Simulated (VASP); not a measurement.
# NaWO3 (Pm-3m) in VASP: further runs

The runs below take NaWO3 through single point, with r2SCAN.

Program: VASP 6.6.1. These are calculated values, not measurements. Logs are shortened: lines on timing, memory, paths and dates and some standing lists are left out, and cuts for length are marked.

### 1 Starting point

It takes space group Pm-3m (No. 221, cubic). The conventional cell has a = 3.715 Å, b = 3.715 Å, c = 3.715 Å, α = 90.00°, β = 90.00°, γ = 90.00°. Na (site symmetry m-3m) is surrounded by 12 O at 2.63 Å. W (site symmetry m-3m) is surrounded by 6 O at 1.86 Å. Around O (site symmetry 4/mmm) lie 2 W at 1.86 Å.

### 2 Single point, r2SCAN

Contents of POSCAR:

```
NaWO3
1.0
    3.7147480614      0.0000000000      0.0000000000
    0.0000000000      3.7147480614      0.0000000000
    0.0000000000      0.0000000000      3.7147480614
Na W O
1 1 3
Direct
    0.0000000000      0.0000000000      0.0000000000
    0.5000000000      0.5000000000      0.5000000000
    0.5000000000      0.5000000000      0.0000000000
    0.0000000000      0.5000000000      0.5000000000
    0.5000000000      0.0000000000      0.5000000000
```

Contents of INCAR.step1:

```
SYSTEM = NaWO3
ALGO = Normal
EDIFF = 1E-4
ENCUT = 520
GGA = PE
ISMEAR = 0
LASPH = .True.
LCHARG = .False.
LREAL = .False.
LWAVE = .True.
NBANDS = 28
NELM = 100
PREC = Accurate
SIGMA = 0.1
```

Contents of INCAR.step2:

```
SYSTEM = NaWO3
ALGO = Normal
EDIFF = 1E-6
ENCUT = 520
ISIF = 2
ISMEAR = 0
ISTART = 1
LASPH = .True.
LCHARG = .True.
LELF = .True.
LMIXTAU = .True.
LREAL = .False.
LVHAR = .True.
LWAVE = .False.
METAGGA = R2SCAN
NBANDS = 28
NELM = 100
PREC = Accurate
SIGMA = 0.1
```

Contents of KPOINTS:

```
k-points
0
Gamma
  10 10 10
  0 0 0
```

Potentials or basis: VASP PAW PBE potentials, release 64 (Na_pv, W_sv, O).

Started as:

```
$ cat potpaw_PBE.64/Na_pv/POTCAR potpaw_PBE.64/W_sv/POTCAR potpaw_PBE.64/O/POTCAR > POTCAR
$ cp INCAR.step1 INCAR
$ mpirun -np 1 vasp_std > vasp.out
$ cp INCAR.step2 INCAR
$ mpirun -np 1 vasp_std > vasp.out
```

OUTCAR:

```text
SYSTEM = NaWO3
   EDIFF = 1E-6
   ENCUT = 520
   ISIF = 2
   ISMEAR = 0
   ISTART = 1
   LASPH = .True.
   LREAL = .False.
   METAGGA = R2SCAN
   NELM = 100
   PREC = Accurate

 ion  position               nearest neighbor table
   1  0.000  0.000  0.000-
   2  0.500  0.500  0.500-   3 1.86   4 1.86   5 1.86   3 1.86   5 1.86   4 1.86
   3  0.500  0.500  0.000-   2 1.86   2 1.86
   4  0.000  0.500  0.500-   2 1.86   2 1.86
   5  0.500  0.000  0.500-   2 1.86   2 1.86

  LATTYP: Found a simple cubic cell.
 ALAT       =     3.7147480614

  Lattice vectors:

 A1 = (   3.7147480614,   0.0000000000,   0.0000000000)
 A2 = (   0.0000000000,   3.7147480614,   0.0000000000)
 A3 = (   0.0000000000,   0.0000000000,   3.7147480614)

Analysis of symmetry for initial positions (statically):
=====================================================================
 Subroutine PRICEL returns:
 Original cell was already a primitive cell.

 Routine SETGRP: Setting up the symmetry group for a
 simple cubic supercell.

 Subroutine GETGRP returns: Found 48 space group operations
 (whereof 48 operations were pure point group operations)
 out of a pool of 48 trial point group operations.

The static configuration has the point symmetry O_h .

Analysis of symmetry for dynamics (positions and initial velocities):
=====================================================================
 Subroutine PRICEL returns:
 Original cell was already a primitive cell.

 Routine SETGRP: Setting up the symmetry group for a
 simple cubic supercell.

 Subroutine GETGRP returns: Found 48 space group operations
 (whereof 48 operations were pure point group operations)
 out of a pool of 48 trial point group operations.

The dynamic configuration has the point symmetry O_h .

 Subroutine INISYM returns: Found 48 space group operations
 (whereof 48 operations are pure point group operations),
 and found     1 'primitive' translations

----------------------------------------------------------------------------------------

                                     Primitive cell

  volume of cell :      51.2611

  direct lattice vectors                    reciprocal lattice vectors
     3.714748061  0.000000000  0.000000000     0.269197260  0.000000000  0.000000000
     0.000000000  3.714748061  0.000000000     0.000000000  0.269197260  0.000000000
     0.000000000  0.000000000  3.714748061     0.000000000  0.000000000  0.269197260

  length of vectors
     3.714748061  3.714748061  3.714748061     0.269197260  0.269197260  0.269197260

  position of ions in fractional coordinates (direct lattice)
     0.000000000  0.000000000  0.000000000
     0.500000000  0.500000000  0.500000000
     0.500000000  0.500000000  0.000000000
     0.000000000  0.500000000  0.500000000
     0.500000000  0.000000000  0.500000000

  ion indices of the primitive-cell ions
   primitive index   ion index
                 1           1
                 2           2
                 3           3
                 4           4
                 5           5

----------------------------------------------------------------------------------------

 KPOINTS: k-points

Automatic generation of k-mesh.
 Grid dimensions read from file:
 generate k-points for:   10   10   10

 Generating k-lattice:

  Cartesian coordinates                     Fractional coordinates (reciprocal lattice)
     0.026919726  0.000000000  0.000000000     0.100000000  0.000000000  0.000000000
     0.000000000  0.026919726  0.000000000     0.000000000  0.100000000  0.000000000
     0.000000000  0.000000000  0.026919726     0.000000000  0.000000000  0.100000000

  Length of vectors
     0.026919726  0.026919726  0.026919726

  Shift w.r.t. Gamma in fractional coordinates (k-lattice)
     0.000000000  0.000000000  0.000000000

 Subroutine IBZKPT returns following result:
 ===========================================

 Found     56 irreducible k-points:

 Following reciprocal coordinates:
            Coordinates               Weight
  0.000000  0.000000  0.000000      1.000000
  0.100000  0.000000  0.000000      6.000000
  0.200000  0.000000  0.000000      6.000000
  0.300000  0.000000  0.000000      6.000000
  0.400000  0.000000  0.000000      6.000000
  0.500000  0.000000  0.000000      3.000000
[... 16 lines left out ...]
  0.200000  0.100000  0.100000     24.000000
  0.300000  0.100000  0.100000     24.000000
 [... further k-points ...]
   k-points           NKPTS =     56   k-points in BZ     NKDIM =     56   number of bands    NBANDS=     28
   number of dos      NEDOS =    301   number of ions     NIONS =      5
   total plane-waves  NPLWV =  21952
   dimension x,y,z NGX =    28 NGY =   28 NGZ =   28
   dimension x,y,z NGXF=    56 NGYF=   56 NGZF=   56
   ions per type =               1   1   3
   NGX,Y,Z   is equivalent  to a cutoff of  12.53, 12.53, 12.53 a.u.
   NGXF,Y,Z  is equivalent  to a cutoff of  25.06, 25.06, 25.06 a.u.
 SYSTEM =  NaWO3
   PREC   = accura    normal or accurate (medium, high low for compatibility)
   ISTART =      1    job   : 0-new  1-cont  2-samecut
   ICHARG =      0    charge: 1-file 2-atom 10-const
   ISPIN  =      1    spin polarized calculation?
   LNONCOLLINEAR =      F non collinear calculations
   LSORBIT =      F    spin-orbit coupling
   LASPH  =      T    aspherical Exc in radial PAW
   ENCUT  =  520.0 eV  38.22 Ry    6.18 a.u.   6.91  6.91  6.91*2*pi/ulx,y,z
   NELM   =    100;   NELMIN=  2; NELMDL=  0     # of ELM steps
   EDIFF  = 0.1E-05   stopping-criterion for ELM
   LREAL  =      F    real-space projection
   EDIFFG = 0.1E-04   stopping-criterion for IOM
   NSW    =      0    number of steps for IOM
   IBRION =     -1    ionic relax: 0-MD 1-quasi-New 2-CG
   NFREE  =      0    steps in history (QN), initial steepest desc. (CG)
   ISIF   =      2    stress and relaxation
   ISYM   =      2    0-nonsym 1-usesym 2-fastsym
   POTIM  = 0.5000    time-step for ionic-motion
   TEBEG  =    0.0;   TEEND  =   0.0 temperature during run
   PSTRESS=    0.0 pullay stress
   NELECT =      39.0000    total number of electrons
   NUPDOWN=      -1.0000    fix difference up-down
   EMIN   =  10.00;   EMAX   =-10.00  energy-range for DOS
   EFERMI =   0.00;   METHOD = LEGACY
   ISMEAR =     0;   SIGMA  =   0.10  broadening in eV -4-tet -1-fermi 0-gaus
   EFERMI_NEDOS =   21; number of points for ismear=-14 and -15
   IALGO  =     38    algorithm
   IMIX   =      4    mixing-type and parameters
     AMIX     =   0.40;   BMIX     =  1.00
     AMIX_MAG =   1.60;   BMIX_MAG =  1.00
  volume/ion in A,a.u.               =      10.25        69.19
  Fermi-wavevector in a.u.,A,eV,Ry     =   1.494515  2.824224 30.389642  2.233576
  Thomas-Fermi vector in A             =   2.606778
   LORBIT       =      0    0 simple, 1 ext, 2 COOP (PROOUT), +10 PAW based schemes
   METAGGA = R2SCAN    functional components
   LHFCALC =     F    Hartree Fock is set to
   AEXX    =    0.0000 exact exchange contribution
   IVDW    =     0    specifies the selected vdW correction
   LEPSILON=     F    determine dielectric tensor
   LRPA    =     F    only Hartree local field effects (RPA)
 non-spin polarized calculation
 Gauss-broadening in eV      SIGMA  =   0.10
  energy-cutoff  :      520.00
  volume of cell :       51.26
 maximum number of plane-waves:      1406
 NGX is ok and might be reduce to    28
   NGX = 13   NGY = 13   NGZ = 13

 number of electron      38.9999970 magnetization

 Free energy of the ion-electron system (eV)
  ---------------------------------------------------
  ext. energy  EPLUGINS =         0.00000000
  ---------------------------------------------------
  free energy    TOTEN  =       -83.35045795 eV

  energy without entropy =      -83.33961442  energy(sigma->0) =      -83.34503618

 E-fermi :   7.6797     XC(G=0): -12.2977

 val. band max:        7.6484709037   @ k =   0.2000   0.1000   0.0000
 cond. band min:       7.6862080279   @ k =   0.3000   0.2000   0.1000
 fundamental gap:      0.0377371242
 Fermi energy:         7.6797275034

 k-point     1 :       0.0000    0.0000    0.0000
  band No.  band energies     occupation
      1     -70.5013      2.00000
      2     -34.2949      2.00000
      3     -34.2949      2.00000
      4     -34.2949      2.00000
      5     -18.5244      2.00000
      6     -18.5244      2.00000
[... 20 lines left out ...]
     27      16.3602      0.00000
     28      21.2669      0.00000

 k-point     2 :       0.1000    0.0000    0.0000
  band No.  band energies     occupation
      1     -70.5011      2.00000
      2     -34.3095      2.00000
      3     -34.2943      2.00000
      4     -34.2943      2.00000
      5     -18.5321      2.00000
      6     -18.5241      2.00000
[... 20 lines left out ...]
     27      16.5570      0.00000
     28      21.0126      0.00000

 k-point     3 :       0.2000    0.0000    0.0000
  band No.  band energies     occupation
      1     -70.5008      2.00000
      2     -34.3473      2.00000
      3     -34.2927      2.00000
      4     -34.2927      2.00000
      5     -18.5518      2.00000
      6     -18.5235      2.00000
[... 20 lines left out ...]
     27      17.0974      0.00000
     28      20.9842      0.00000

 k-point     4 :       0.3000    0.0000    0.0000
  band No.  band energies     occupation
      1     -70.5004      2.00000
      2     -34.3934      2.00000
      3     -34.2906      2.00000
      4     -34.2906      2.00000
      5     -18.5755      2.00000
      6     -18.5228      2.00000
[... 578 lines left out ...]
     27      16.5919      0.00000
     28      20.2323      0.00000

 k-point    23 :       0.2000    0.1000    0.1000
  band No.  band energies     occupation
      1     -70.5005      2.00000
      2     -34.3460      2.00000
      3     -34.3067      2.00000
      4     -34.3065      2.00000
      5     -18.5505      2.00000
      6     -18.5289      2.00000
[... 20 lines left out ...]
     27      17.1005      0.00000
     28      19.7686      0.00000

 k-point    24 :       0.3000    0.1000    0.1000
  band No.  band energies     occupation
      1     -70.5001      2.00000
      2     -34.3921      2.00000
      3     -34.3047      2.00000
      4     -34.3044      2.00000
      5     -18.5702      2.00000
      6     -18.5274      2.00000
[... 20 lines left out ...]
     27      17.7899      0.00000
     28      19.4602      0.00000

 [... further k-points ...]
[... 5 lines left out ...]
  --------------------------------------------------------------------------------------
  -------------------------------------------------------------------------------------
  Total       13.4399358     13.4399358     13.4399358      0.0000000     -0.0000000     -0.0000000
  in kB      420.0680812    420.0680812    420.0680812      0.0000000     -0.0000000     -0.0000000
  external PRESSURE =     420.0680812 kB  Pullay stress =       0.0000000 kB

 VOLUME and BASIS-vectors are now :
 -----------------------------------------------------------------------------
  energy-cutoff  :      520.00
  volume of cell :       51.26
      direct lattice vectors                 reciprocal lattice vectors
     3.714748061  0.000000000  0.000000000     0.269197260  0.000000000  0.000000000
     0.000000000  3.714748061  0.000000000     0.000000000  0.269197260  0.000000000
     0.000000000  0.000000000  3.714748061     0.000000000  0.000000000  0.269197260

 POSITION                                       TOTAL-FORCE (eV/Angst)
 -----------------------------------------------------------------------------------
      0.00000      0.00000      0.00000         0.000000      0.000000      0.000000
      1.85737      1.85737      1.85737         0.000000      0.000000      0.000000
      1.85737      1.85737      0.00000         0.000000      0.000000      0.000000
      0.00000      1.85737      1.85737         0.000000      0.000000      0.000000
      1.85737      0.00000      1.85737         0.000000      0.000000      0.000000
 -----------------------------------------------------------------------------------
    total drift:                                0.000000      0.000000      0.000000

  FREE ENERGIE OF THE ION-ELECTRON SYSTEM (eV)
  ---------------------------------------------------
  free  energy   TOTEN  =       -83.3504579494 eV

  energy  without entropy=      -83.3396144197  energy(sigma->0) =      -83.34503618
```

Wall time 3.3 min (1 thread of AMD EPYC 9R45 (Zen 5), shared host); peak memory 0.19 GiB.

What came out:

```
Free energy            : -83.3505 eV
Pressure               : 42.0 GPa
Band gap on the k mesh : none (metal or under the smearing width)
```

Levels at points of the mesh, in eV from the Fermi level:
```csv
k point,band 17,band 18,band 19,band 20,band 21,band 22
"(0.00, 0.00, 0.00)",-4.55,-4.55,-4.55,-1.69,-1.69,-1.69
"(0.50, 0.00, 0.00)",-5.66,-4.69,-4.69,-1.57,2.10,2.10
"(0.50, 0.50, 0.00)",-6.10,-5.41,-3.73,2.15,2.15,3.77
"(0.50, 0.50, 0.50)",-3.70,-3.70,-3.70,3.83,3.83,3.83
```

Caveat: the pressure on the cell as given is tens of GPa; the PAW data sets were made with another functional, which shifts forces and pressure a little; an odd number of electrons without spin polarisation forces a metal; a magnetic or distorted state may lie lower. The run has no spin-orbit coupling, so splittings on W are missing.

### 3 Single point, r2SCAN

This run uses another cell than the first one, of 10.60 Å³/atom, 1.034 times its volume.

POSCAR: that of step 2 with these lines changed.

```diff
@@ -2,5 +2,5 @@
 1.0
-    3.7147480614      0.0000000000      0.0000000000
-    0.0000000000      3.7147480614      0.0000000000
-    0.0000000000      0.0000000000      3.7147480614
+    3.7564902975      0.0000000000      0.0000000000
+    0.0000000000      3.7564902975      0.0000000000
+    0.0000000000      0.0000000000      3.7564902975
 Na W O
```

Contents of INCAR.step1:

```
SYSTEM = NaWO3
PREC = Accurate
ENCUT = 520
ISMEAR = 0
SIGMA = 0.1
LREAL = .FALSE.
LASPH = .TRUE.
NELM = 100
NBANDS = 28
GGA = PE
ALGO = Normal
EDIFF = 1E-4
LWAVE = .TRUE.
LCHARG = .FALSE.
```

Contents of INCAR.step2:

```
SYSTEM = NaWO3
PREC = Accurate
ENCUT = 520
EDIFF = 1E-6
ISMEAR = 0
SIGMA = 0.1
LREAL = .FALSE.
LASPH = .TRUE.
NELM = 100
ALGO = Normal
ISIF = 2
LWAVE = .FALSE.
LCHARG = .FALSE.
METAGGA = R2SCAN
LMIXTAU = .TRUE.
NBANDS = 28
ISTART = 1
```

Contents of KPOINTS:

```
regular mesh
0
G
  10 10 10
  0 0 0
```

Potentials or basis: VASP PAW PBE potentials, release 64 (Na_pv, W_sv, O).

Started as:

```
$ cat potpaw_PBE.64/Na_pv/POTCAR potpaw_PBE.64/W_sv/POTCAR potpaw_PBE.64/O/POTCAR > POTCAR
$ cp INCAR.step1 INCAR
$ mpirun -np 1 vasp_std > vasp.out
$ cp INCAR.step2 INCAR
$ mpirun -np 1 vasp_std > vasp.out
```

Run time: 2.8 min. Hardware: 1 thread of AMD EPYC 9R45 (Zen 5), shared host; peak memory 0.19 GiB.

Results (log left out):

```yaml
Free_energy: -83.7401 eV
Pressure: 29.3 GPa
Band_gap_on_the_k_mesh: none (metal or under the smearing width)
```

Levels at points of the mesh, in eV from the Fermi level:
```csv
k point,band 15,band 16,band 17,band 18,band 19,band 20,band 21,band 22,band 23,band 24
"(0.00, 0.00, 0.00)",-4.96,-4.96,-4.44,-4.44,-4.44,-1.61,-1.61,-1.61,2.83,4.10
"(0.50, 0.00, 0.00)",-6.20,-6.20,-5.42,-4.57,-4.57,-1.51,2.00,2.00,4.12,6.02
"(0.50, 0.50, 0.00)",-7.17,-5.86,-5.86,-5.36,-3.59,2.04,2.04,3.58,5.66,7.71
"(0.50, 0.50, 0.50)",-9.34,-9.34,-3.57,-3.57,-3.57,3.63,3.63,3.63,5.39,10.03
```

Caveat: the pressure on the cell as given is tens of GPa; the PAW data sets were made with another functional, which shifts forces and pressure a little; an odd number of electrons without spin polarisation forces a metal; a magnetic or distorted state may lie lower. The run has no spin-orbit coupling, so splittings on W are missing.

### 4 Single point, r2SCAN

This run uses another cell than the first one, of 10.95 Å³/atom, 1.068 times its volume.

POSCAR: that of step 3 with these lines changed.

```diff
@@ -2,5 +2,5 @@
 1.0
-    3.7564902975      0.0000000000      0.0000000000
-    0.0000000000      3.7564902975      0.0000000000
-    0.0000000000      0.0000000000      3.7564902975
+    3.7973249130      0.0000000000      0.0000000000
+    0.0000000000      3.7973249130      0.0000000000
+    0.0000000000      0.0000000000      3.7973249130
 Na W O
```

Contents of INCAR.step1:

```
SYSTEM = NaWO3
ALGO = Normal
EDIFF = 1E-4
ENCUT = 520
GGA = PE
ISMEAR = 0
LASPH = .TRUE.
LCHARG = .FALSE.
LREAL = .FALSE.
LWAVE = .TRUE.
NBANDS = 28
NELM = 80
PREC = Accurate
SIGMA = 0.1
```

Contents of INCAR.step2:

```
SYSTEM = NaWO3
ALGO = Normal
EDIFF = 1E-6
ENCUT = 520
ISIF = 2
ISMEAR = 0
ISTART = 1
LASPH = .TRUE.
LCHARG = .FALSE.
LMIXTAU = .TRUE.
LREAL = .FALSE.
LWAVE = .FALSE.
METAGGA = R2SCAN
NBANDS = 28
NELM = 80
PREC = Accurate
SIGMA = 0.1
```

Contents of KPOINTS:

```
k-points
0
G
  10 10 10
  0 0 0
```

Started as:

```
$ cat potpaw_PBE.64/Na_pv/POTCAR potpaw_PBE.64/W_sv/POTCAR potpaw_PBE.64/O/POTCAR > POTCAR
$ cp INCAR.step1 INCAR
$ mpirun -np 1 vasp_std > vasp.out
$ cp INCAR.step2 INCAR
$ mpirun -np 1 vasp_std > vasp.out
```

Run time: 2.6 min. Hardware: 1 thread of AMD EPYC 9R45 (Zen 5), shared host; peak memory 0.19 GiB.

The run converged. Its results:

- Free energy: -84.0012 eV
- Pressure: 18.5 GPa
- Band gap on the k mesh: none (metal or under the smearing width)

Levels at points of the mesh, in eV from the Fermi level:
```tsv
k point	band 15	band 16	band 17	band 18	band 19	band 20	band 21	band 22	band 23	band 24
(0.00, 0.00, 0.00)	-4.76	-4.76	-4.33	-4.33	-4.33	-1.54	-1.54	-1.54	2.81	3.82
(0.50, 0.00, 0.00)	-6.06	-6.06	-5.20	-4.44	-4.44	-1.45	1.89	1.89	3.84	5.85
(0.50, 0.50, 0.00)	-6.89	-5.64	-5.64	-5.31	-3.46	1.93	1.93	3.40	5.30	7.62
(0.50, 0.50, 0.50)	-8.99	-8.99	-3.43	-3.43	-3.43	3.45	3.45	3.45	5.44	9.93
```

Caveat: so large a pressure means that the cell lies far from this level's equilibrium, or that cutoff or potentials fall short; the potentials were made for another functional, which shifts forces and pressure; an odd number of electrons without spin polarisation forces a metal; a magnetic or distorted state may lie lower.

### 5 Overview

| cell | gap on the mesh (eV) | pressure (GPa) |
| --- | --- | --- |
| Pm-3m, 10.25 Å³/atom | none | 42.0 |
| Pm-3m, 10.6 Å³/atom | none | 29.3 |
| Pm-3m, 10.95 Å³/atom | none | 18.5 |

Alike in all rows: task single point; level r2SCAN; potentials or basis VASP PAW PBE potentials, release 64 (Na_pv, W_sv, O); no spin polarisation; k mesh 10 × 10 × 10; cutoff (eV) 520; smearing gaussian 0.1 eV.

Every run on the cell as given and a fine mesh finds a metal.

Caveats: an odd number of electrons without spin polarisation forces a metal; a magnetic or distorted state may lie lower; the pressure on the cell as given is tens of GPa (some runs); the PAW data sets were made with another functional, which shifts forces and pressure a little (some runs); so large a pressure means that the cell lies far from this level's equilibrium, or that cutoff or potentials fall short (some runs); the potentials were made for another functional, which shifts forces and pressure (some runs).

Absolute energies hang on the potentials; compare differences alone.
